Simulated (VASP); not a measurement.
# Which magnetic order does MnSb take?, part 5 of 5

Is MnSb a ferromagnet or an antiferromagnet at this level? The start is a cell from a database of measured crystal structures.

VASP 6.6.1, plane waves and PAW; the level of theory is named at each step.

Still holding for the runs below: The magnetic state follows from one typed start and may not be the lowest. The k-mesh is coarse for a metal. A U on the itinerant d states of such a compound is hard to justify; it moves the bands at the Fermi level and favours large moments.

So far, largest spin moment in the PAW sphere (μB): step 2 (relax in the ferromagnetic state, LDA, DFT+U) 3.59; step 4 (magnetic order, start order AFM 1, signs +-) 3.54. The relaxed cell has a = 4.035, c = 5.634 Å (conventional setting).

The database entry behind the starting cell differs from later determinations by our own check (a about 0.5 % long), so it need not match the best structure at ambient conditions.

### Step 7. Magnetic order, other settings: BMIX = 0.5 and k = [4, 4, 2]

This step: LDA, DFT+U (Mn d 2 eV), spin-polarised, from parallel moments; plane waves and PAW (Sb, Mn) (VASP 6.6.1).

The run is repeated with some settings moved, to see what they change.

The input, INCAR:

```
SYSTEM = MnSb
PREC = Accurate
ENCUT = 350
EDIFF = 1E-05
NELM = 120
ISMEAR = 0
SIGMA = 0.05
LREAL = .FALSE.
ALGO = Fast
GGA = CA
NBANDS = 25
ISPIN = 2
MAGMOM = 0 0 4 4
LDAU = .TRUE.
LDAUTYPE = 2
LDAUL = -1 2
LDAUU = 0 2
LDAUJ = 0 0
LDAUPRINT = 1
LASPH = .TRUE.
LMAXMIX = 4
LORBIT = 11
LWAVE = .FALSE.
LCHARG = .FALSE.
BMIX = 0.5
NELMDL = -8
```

The input, POSCAR:

```
MnSb
1.0
    4.0345557885      0.0000000000      0.0000000000
   -2.0172778942      3.4940278058      0.0000000000
    0.0000000000      0.0000000000      5.6339464125
Sb Mn
2 2
Direct
    0.6666666667      0.3333333333      0.7500000000
    0.3333333333      0.6666666667      0.2500000000
    0.0000000000      0.0000000000      0.5000000000
    0.0000000000      0.0000000000      0.0000000000
```

The input, KPOINTS:

```
Automatic mesh
0
Gamma
4 4 2
0 0 0
```

The projector-augmented-wave data sets are Sb and Mn (LDA family, release 64).

On the command line:

```console
> mpirun -np 1 vasp_std
```

The log of the run:

```text
[... set-up lines as in an earlier step ...]
 entering main loop
       N       E                     dE             d eps       ncg     rms          rms(c)
DAV:   1     0.129289923820E+03    0.12929E+03   -0.67092E+03   816   0.684E+02
DAV:   2    -0.196651891711E+02   -0.14896E+03   -0.13498E+03   800   0.200E+02
DAV:   3    -0.275246756993E+02   -0.78595E+01   -0.74728E+01  1128   0.589E+01
DAV:   4    -0.277918627729E+02   -0.26719E+00   -0.26651E+00  1092   0.990E+00
DAV:   5    -0.278035967432E+02   -0.11734E-01   -0.11733E-01  1186   0.213E+00
DAV:   6    -0.278036733831E+02   -0.76640E-04   -0.76638E-04  1084   0.188E-01
DAV:   7    -0.278036747716E+02   -0.13886E-05   -0.13882E-05   872   0.310E-02
DAV:   8    -0.278036749326E+02   -0.16092E-06   -0.16124E-06   696   0.105E-02    0.139E+01
RMM:   9    -0.296268056036E+02   -0.18231E+01   -0.19734E+01   868   0.492E+01    0.250E+01
RMM:  10    -0.261032520508E+02    0.35236E+01   -0.40963E+00   803   0.264E+01    0.591E+00
RMM:  11    -0.260939354747E+02    0.93166E-02   -0.18837E-01   839   0.420E+00    0.224E+00
RMM:  12    -0.260910081339E+02    0.29273E-02   -0.12429E-01  1006   0.183E+00    0.148E+00
RMM:  13    -0.260936397351E+02   -0.26316E-02   -0.23566E-02  1071   0.872E-01    0.992E-01
RMM:  14    -0.260924772356E+02    0.11625E-02   -0.45424E-03  1083   0.350E-01    0.813E-01
RMM:  15    -0.260912427530E+02    0.12345E-02   -0.30142E-03   966   0.389E-01    0.344E-01
RMM:  16    -0.260913401308E+02   -0.97378E-04   -0.77330E-04  1030   0.174E-01    0.117E-01
RMM:  17    -0.260913871261E+02   -0.46995E-04   -0.13553E-04   951   0.840E-02    0.520E-02
RMM:  18    -0.260913895748E+02   -0.24488E-05   -0.44478E-05   769   0.417E-02
   1 F= -.26091390E+02 E0= -.26086424E+02  d E =-.993151E-02  mag=     6.6671
```

Run time: 25 s. Hardware: 1 MPI rank of Intel Xeon Platinum 8488C (Sapphire Rapids), shared host; peak memory 0.16 GiB.

Parts of OUTCAR (step 7):

```text
   k-points           NKPTS =      8   k-points in BZ     NKDIM =      8   number of bands    NBANDS=     25

   NELECT =      24.0000    total number of electrons

atom =   3  type =  2  l = 2

 onsite density matrix

spin component  1

  0.8614  0.0000 -0.0000 -0.0355  0.0000
  0.0000  0.8372  0.0000  0.0000 -0.0355
 -0.0000  0.0000  0.8568  0.0000 -0.0000
 -0.0355  0.0000  0.0000  0.8372 -0.0000
  0.0000 -0.0355 -0.0000 -0.0000  0.8614

spin component  2

  0.1327 -0.0000 -0.0000  0.0616 -0.0000
 -0.0000  0.1759 -0.0000  0.0000  0.0616
 -0.0000 -0.0000  0.2305 -0.0000 -0.0000
  0.0616  0.0000 -0.0000  0.1759  0.0000
 -0.0000  0.0616 -0.0000  0.0000  0.1327

 occupancies and eigenvectors

  o =  0.0890  v =  0.0000  0.0000  0.0000  0.0000  0.0000 -0.4204 -0.4957 -0.0000  0.2982  0.6990      0.0000  0.0000  0.0000  0.0000  0.0000  0.0000  0.0000  0.0000  0.0000  0.0000
  o =  0.0890  v =  0.0000  0.0000  0.0000  0.0000  0.0000  0.6990 -0.2982  0.0000 -0.4957  0.4204      0.0000  0.0000  0.0000  0.0000  0.0000  0.0000  0.0000  0.0000  0.0000  0.0000
  o =  0.2196  v =  0.0000  0.0000  0.0000  0.0000  0.0000  0.2981 -0.6991  0.0000  0.4203 -0.4958      0.0000  0.0000  0.0000  0.0000  0.0000  0.0000  0.0000  0.0000  0.0000  0.0000
  o =  0.2196  v =  0.0000  0.0000  0.0000  0.0000  0.0000 -0.4958 -0.4203 -0.0000 -0.6991 -0.2981      0.0000  0.0000  0.0000  0.0000  0.0000  0.0000  0.0000  0.0000  0.0000  0.0000
  o =  0.2305  v =  0.0000  0.0000  0.0000  0.0000  0.0000 -0.0000 -0.0000  1.0000 -0.0000 -0.0000      0.0000  0.0000  0.0000  0.0000  0.0000  0.0000  0.0000  0.0000  0.0000  0.0000
  o =  0.8118  v = -0.2997  0.6971 -0.0000 -0.4191  0.4986  0.0000  0.0000  0.0000  0.0000  0.0000      0.0000  0.0000  0.0000  0.0000  0.0000  0.0000  0.0000  0.0000  0.0000  0.0000
  o =  0.8118  v =  0.4986  0.4191  0.0000  0.6971  0.2997  0.0000  0.0000  0.0000  0.0000  0.0000      0.0000  0.0000  0.0000  0.0000  0.0000  0.0000  0.0000  0.0000  0.0000  0.0000
  o =  0.8568  v =  0.0000 -0.0000  1.0000 -0.0000  0.0000  0.0000  0.0000  0.0000  0.0000  0.0000      0.0000  0.0000  0.0000  0.0000  0.0000  0.0000  0.0000  0.0000  0.0000  0.0000
  o =  0.8868  v = -0.4191 -0.4986  0.0000  0.2997  0.6971  0.0000  0.0000  0.0000  0.0000  0.0000      0.0000  0.0000  0.0000  0.0000  0.0000  0.0000  0.0000  0.0000  0.0000  0.0000
  o =  0.8868  v =  0.6971 -0.2997 -0.0000 -0.4986  0.4191  0.0000  0.0000  0.0000  0.0000  0.0000      0.0000  0.0000  0.0000  0.0000  0.0000  0.0000  0.0000  0.0000  0.0000  0.0000

atom =   4  type =  2  l = 2

 onsite density matrix

spin component  1

  0.8614 -0.0000 -0.0000  0.0355  0.0000
 -0.0000  0.8372 -0.0000  0.0000  0.0355
 -0.0000 -0.0000  0.8568 -0.0000 -0.0000
  0.0355  0.0000 -0.0000  0.8372  0.0000
  0.0000  0.0355 -0.0000  0.0000  0.8614

spin component  2

  0.1327  0.0000 -0.0000 -0.0616 -0.0000
  0.0000  0.1759  0.0000  0.0000 -0.0616
 -0.0000  0.0000  0.2305  0.0000 -0.0000
 -0.0616  0.0000  0.0000  0.1759 -0.0000
 -0.0000 -0.0616 -0.0000 -0.0000  0.1327

 occupancies and eigenvectors

  o =  0.0890  v =  0.0000  0.0000  0.0000  0.0000  0.0000 -0.4206  0.4956 -0.0000 -0.2983  0.6989      0.0000  0.0000  0.0000  0.0000  0.0000  0.0000  0.0000  0.0000  0.0000  0.0000
  o =  0.0890  v =  0.0000  0.0000  0.0000  0.0000  0.0000  0.6989  0.2983  0.0000  0.4956  0.4206      0.0000  0.0000  0.0000  0.0000  0.0000  0.0000  0.0000  0.0000  0.0000  0.0000
  o =  0.2196  v =  0.0000  0.0000  0.0000  0.0000  0.0000  0.2981  0.6991  0.0000 -0.4203 -0.4957      0.0000  0.0000  0.0000  0.0000  0.0000  0.0000  0.0000  0.0000  0.0000  0.0000
  o =  0.2196  v =  0.0000  0.0000  0.0000  0.0000  0.0000 -0.4957  0.4203 -0.0000  0.6991 -0.2981      0.0000  0.0000  0.0000  0.0000  0.0000  0.0000  0.0000  0.0000  0.0000  0.0000
  o =  0.2305  v =  0.0000  0.0000  0.0000  0.0000  0.0000 -0.0000  0.0000  1.0000  0.0000 -0.0000      0.0000  0.0000  0.0000  0.0000  0.0000  0.0000  0.0000  0.0000  0.0000  0.0000
  o =  0.8118  v = -0.2997 -0.6971 -0.0000  0.4191  0.4986  0.0000  0.0000  0.0000  0.0000  0.0000      0.0000  0.0000  0.0000  0.0000  0.0000  0.0000  0.0000  0.0000  0.0000  0.0000
  o =  0.8118  v =  0.4986 -0.4191  0.0000 -0.6971  0.2997  0.0000  0.0000  0.0000  0.0000  0.0000      0.0000  0.0000  0.0000  0.0000  0.0000  0.0000  0.0000  0.0000  0.0000  0.0000
  o =  0.8568  v =  0.0000  0.0000  1.0000  0.0000  0.0000  0.0000  0.0000  0.0000  0.0000  0.0000      0.0000  0.0000  0.0000  0.0000  0.0000  0.0000  0.0000  0.0000  0.0000  0.0000
  o =  0.8868  v = -0.4191  0.4986  0.0000 -0.2997  0.6971  0.0000  0.0000  0.0000  0.0000  0.0000      0.0000  0.0000  0.0000  0.0000  0.0000  0.0000  0.0000  0.0000  0.0000  0.0000
  o =  0.8868  v =  0.6971  0.2997 -0.0000  0.4986  0.4191  0.0000  0.0000  0.0000  0.0000  0.0000      0.0000  0.0000  0.0000  0.0000  0.0000  0.0000  0.0000  0.0000  0.0000  0.0000

 E-fermi :   8.0242

 spin component 1
 k-point     1 :       0.0000    0.0000    0.0000
  band No.  band energies     occupation
    ...
      9       4.3747      1.00000
     10       4.3747      1.00000
     11       5.1945      1.00000
     12       5.1945      1.00000
     13       6.6792      1.00000
     14       8.1916      0.00000
     15       8.1916      0.00000
     16       9.9439      0.00000
     17       9.9439      0.00000
     18      10.4467      0.00000
    ...

 k-point     2 :       0.2500    0.0000    0.0000
  band No.  band energies     occupation
    ...
     12       5.1918      1.00000
     13       5.4626      1.00000
     14       6.4469      1.00000
     15       6.6279      1.00000
     16       7.9841      0.87163
     17       9.6626      0.00000
     18      10.6361      0.00000
     19      11.6197      0.00000
     20      13.0392      0.00000
     21      13.2032      0.00000
    ...

  Total       -0.5674931     -0.5674931     -1.8309871     -0.0000000      0.0000000     -0.0000000
  in kB      -11.4481790    -11.4481790    -36.9369529     -0.0000000      0.0000000     -0.0000000
  external PRESSURE =     -19.9444369 kB  Pullay stress =       0.0000000 kB

 POSITION                                       TOTAL-FORCE (eV/Angst)
 -----------------------------------------------------------------------------------
      2.01728      1.16468      4.22546        -0.000000      0.000000      0.000000
     -0.00000      2.32935      1.40849         0.000000     -0.000000      0.000000
      0.00000      0.00000      2.81697         0.000000     -0.000000      0.000000
      0.00000      0.00000      0.00000         0.000000     -0.000000      0.000000
 -----------------------------------------------------------------------------------
    total drift:                                0.000000     -0.000000      0.000000

  FREE ENERGIE OF THE ION-ELECTRON SYSTEM (eV)
  ---------------------------------------------------
  free  energy   TOTEN  =       -26.0913895748 eV

  energy  without entropy=      -26.0814580677  energy(sigma->0) =      -26.08642382

 magnetization (x)
# of ion       s       p       d       tot
------------------------------------------
    1        0.007  -0.160   0.005  -0.148
    2        0.007  -0.160   0.005  -0.148
    3        0.025   0.020   3.399   3.445
    4        0.025   0.020   3.399   3.445
--------------------------------------------------
tot          0.065  -0.280   6.808   6.593

[... 7 parts as in an earlier step ...]

[... 14 further parts left out ...]
```

The mesh holds 8 irreducible points against 10. BMIX and NELMDL act on the way to self-consistency or on speed; a fully converged result doesn't depend on them, though slow mixing can meet EDIFF with the stress still off.

Numbers from this step:

```
electronic cycles                                 : 18
free energy (TOTEN)                               : -26.09 eV
energy at zero smearing                           : -26.09 eV
Fermi energy                                      : 8.024 eV
moment of the cell, from the last line of the log : 6.667 μB
```

Spin moment in the PAW sphere by atom:

```
atom  spin moment in the PAW sphere (μB)
 Sb1                               -0.15
 Sb2                               -0.15
 Mn3                                3.44
 Mn4                                3.44
```

Settings moved on purpose: BMIX = 0.5 and NELMDL = -8.

Against the run that it repeats, EDIFF, NBANDS, ALGO and AMIX also differ.

Side by side:

```
                                              quantity  this run  the run it repeats  difference
                          energy at zero smearing (eV)   -26.086             -26.291       0.204
                              free energy (TOTEN) (eV)   -26.091             -26.292       0.201
                                     Fermi energy (eV)    8.0242               7.628       0.396
moment of the cell, from the last line of the log (μB)    6.6671              7.0931      -0.426
                                     electronic cycles        18                  16           2
```

One result that differs is the moment of the cell, from the last line of the log, 6.67 μB against 7.09 μB.

The total energy moves by 51.0 meV an atom.

### Step 8. Outcome

```json
{
 "mean moment in the lowest run": "3.59 μB",
 "nearest-neighbour exchange": "55.2 meV"
}
```

The lowest run started as fm and holds 3.59 μB on average over the atoms that were given a moment; the next state, from afm 1, lies 110.3 meV a magnetic atom higher. It ends with the signs ++ and a net moment of 7.09 μB a cell: all moments parallel. The fit has as many unknowns as energies, so it is exact by construction and farther shells are lumped into these constants. On this k mesh the moments and energy differences of a metal are not converged, and no denser mesh was tried, so the order found is tentative. Only these collinear orders were tried, and their comparison leaves spin-orbit coupling out.

[Lines on the potential files, build, host, timing and source positions are cut from VASP's logs without a mark.]

[Logs are printed without paths, hosts, clocks, repeated set-up lines and the standing remarks that a program may print on its own settings, such as how far it seeks lower states.]

[Hosts, paths, dates, database ids (printed as entryN), source tags and the programs' standing remarks are cut or masked in the printed files.]

[Runs that stopped without an error message from VASP are left out.]

[In band tables of VASP the shares of atoms and orbitals are scaled to a sum of 1 inside the atoms' spheres.]
